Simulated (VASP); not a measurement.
# Settings for Co: phonons at the zone centre

Co, P6_3/mmc (no. 194), 2 atoms in the cell. PBEsol, zone-centre phonons; PAW potentials Co (PBE set). VASP 6.6.1.

Wanted: optical modes within 5 cm⁻¹.

Geometry: relaxed with this functional.

POSCAR:
```
Co
1.0
    2.4546691246      0.0000000000      0.0000000000
   -1.2273345623      2.1258058197      0.0000000000
    0.0000000000      0.0000000000      3.9608454895
Co
2
Direct
    0.6666666667      0.3333333333      0.7500000000
    0.3333333333      0.6666666667      0.2500000000
```

The series start from Plane-wave cutoff (eV): 350; k mesh: 14x14x8; Smearing width (eV): 0.2; SCF threshold (eV): 1e-7; Precision mode: Accurate; Method: finite differences with symmetry (IBRION 6, NFREE 2, POTIM 0.015); Projectors in real space: False; Electronic algorithm: Normal; Extra support grid: no. Each series keeps the choices made before it, and each single choice may use up half of a tolerance.

## Plane-wave cutoff (eV)

| Plane-wave cutoff (eV) | Optical modes, largest deviation (cm⁻¹) | SCF iterations | Time (s) |
|---|---|---|---|
| 220 | 38.4 | 53 | 52 |
| 270 | 1.7 | 51 | 84 |
| 310 | 0.4 | 51 | 85 |
| 350 | 0.7 | 50 | 93 |
| 400 | 0.6 | 51 | 108 |
| 490 (reference) | 0.0 | 51 | 162 |

Chosen: 270, the loosest value from which every tighter one stays within half of the tolerance.

## k mesh

| k mesh | Optical modes, largest deviation (cm⁻¹) | SCF iterations | Time (s) |
|---|---|---|---|
| 4x4x2 | 58.3 | 51 | 10 |
| 6x6x4 | 8.5 | 53 | 17 |
| 8x8x4 | 14.5 | 49 | 22 |
| 10x10x6 | 12.5 | 53 | 37 |
| 12x12x6 | 7.8 | 51 | 46 |
| 14x14x8 | 7.2 | 51 | 84 |
| 18x18x10 (reference) | 0.0 | 51 | 130 |

Chosen: 18x18x10; the next looser run is off by more than half of the tolerance, so convergence isn't shown beyond this value.

## Smearing width (eV)

| Smearing width (eV) | Optical modes, largest deviation (cm⁻¹) | SCF iterations | Time (s) |
|---|---|---|---|
| 0.2 | 0.0 | 51 | 130 |
| 0.1 | 6.8 | 51 | 124 |
| 0.05 | 19.3 | 53 | 128 |
| 0.3 | 2.9 | 51 | 138 |

Chosen: 0.2; no other choice that stays within half of the tolerance saves 30 % of the time.

## SCF threshold (eV)

| SCF threshold (eV) | Optical modes, largest deviation (cm⁻¹) | SCF iterations | Time (s) |
|---|---|---|---|
| 0.0001 | 10.0 | 29 | 79 |
| 1e-5 | 1.4 | 34 | 91 |
| 1e-6 | 1.4 | 41 | 105 |
| 1e-7 | 0.1 | 51 | 130 |
| 1e-8 (reference) | 0.0 | 58 | 144 |

Chosen: 1e-5.

## Precision mode

| Precision mode | Optical modes, largest deviation (cm⁻¹) | SCF iterations | Time (s) |
|---|---|---|---|
| Accurate | 0.0 | 34 | 91 |
| Normal | 0.5 | 34 | 52 |
| Single | 2.1 | 34 | 87 |

Chosen: Normal, the fastest of those that stay within half of the tolerance.

## Method

| Method | Optical modes, largest deviation (cm⁻¹) | SCF iterations | Time (s) |
|---|---|---|---|
| finite differences with symmetry (IBRION 6, NFREE 2, POTIM 0.015) | 0.0 | 34 | 52 |
| one displacement (NFREE 1) | 0.8 | 23 | 29 |
| four displacements (NFREE 4) | 1.6 | 56 | 95 |
| POTIM 0.005 | 2.8 | 33 | 44 |
| POTIM 0.04 | 4.2 | 38 | 51 |
| perturbation theory (IBRION 8) | 1.3 | 30 | 60 |
| no symmetry (IBRION 5) | 0.7 | 81 | 167 |

Chosen: one displacement (NFREE 1).

## Projectors in real space

| Projectors in real space | Optical modes, largest deviation (cm⁻¹) | SCF iterations | Time (s) |
|---|---|---|---|
| False | 0.0 | 23 | 29 |
| Auto | 6.6 | 23 | 60 |

Chosen: False.

## Electronic algorithm

| Electronic algorithm | Optical modes, largest deviation (cm⁻¹) | SCF iterations | Time (s) |
|---|---|---|---|
| Normal | 0.0 | 23 | 29 |
| Fast | 7.5 | 25 | 35 |
| All | 5.7 | 31 | 45 |

Chosen: Normal.

These runs stop at the threshold chosen above (1e-5). Converged results don't depend on this setting, so the differences show how far that threshold leaves a run from self-consistency.

## Extra support grid

| Extra support grid | Optical modes, largest deviation (cm⁻¹) | SCF iterations | Time (s) |
|---|---|---|---|
| no | 0.0 | 23 | 29 |
| yes | 0.7 | 23 | 36 |

Chosen: no.

## All choices together

| Input | Optical modes, largest deviation (cm⁻¹) | Time (s) |
|---|---|---|
| program defaults, k mesh 6x6x4 (naive) | 10.2 | 5.6 |
| chosen settings | 1.1 | 29 |
| reference settings throughout | 0.0 | 381 |

The chosen settings stay within the tolerance of the reference run, but the reference itself isn't shown to be converged in: k mesh.

Values of the reference run: Optical modes: 162.3, 162.3, 264 cm⁻¹.

## The input

INCAR:
```
  ADDGRID = False
  ALGO = Normal
  EDIFF = 1E-5
  ENCUT = 270
  GGA = PS
  IBRION = 6
  ISIF = 2
  ISMEAR = 1
  ISPIN = 2
  KPAR = 2
  LASPH = True
  LCHARG = False
  LMAXMIX = 4
  LORBIT = 11
  LREAL = False
  LWAVE = False
  MAGMOM = 2 2
  NELM = 120
  NFREE = 1
  NSW = 1
  POTIM = 0.015
  PREC = Normal
  SIGMA = 0.2
```

KPOINTS:
```
Automatic mesh
0
Gamma
  18 18 10
  0 0 0
```

Commands:
```
cat potpaw_PBE.64/Co/POTCAR > POTCAR
mpirun -np 2 vasp_std > vasp.out
```

Limits: differences of forces, stresses or dipoles magnify SCF noise, so a threshold of 1e-7 eV is safer than a looser one that happens to pass; smearing widths are judged against 0.2 eV, not against zero width; the cell was relaxed beforehand at a higher cutoff and on a dense mesh; whether these settings would do for relaxing it wasn't tried.

The chosen input took VASP 6.6.1 29 s on 2 cores (AMD EPYC 9R45 (Zen 5)), a shared host.

## An input that fails: cutoff far too low

It runs to its end, but against the unchanged starting input it is off by 196.9 cm⁻¹ in the optical modes.

Changes against the starting input:
```
- ENCUT = 350
+ ENCUT = 150
```
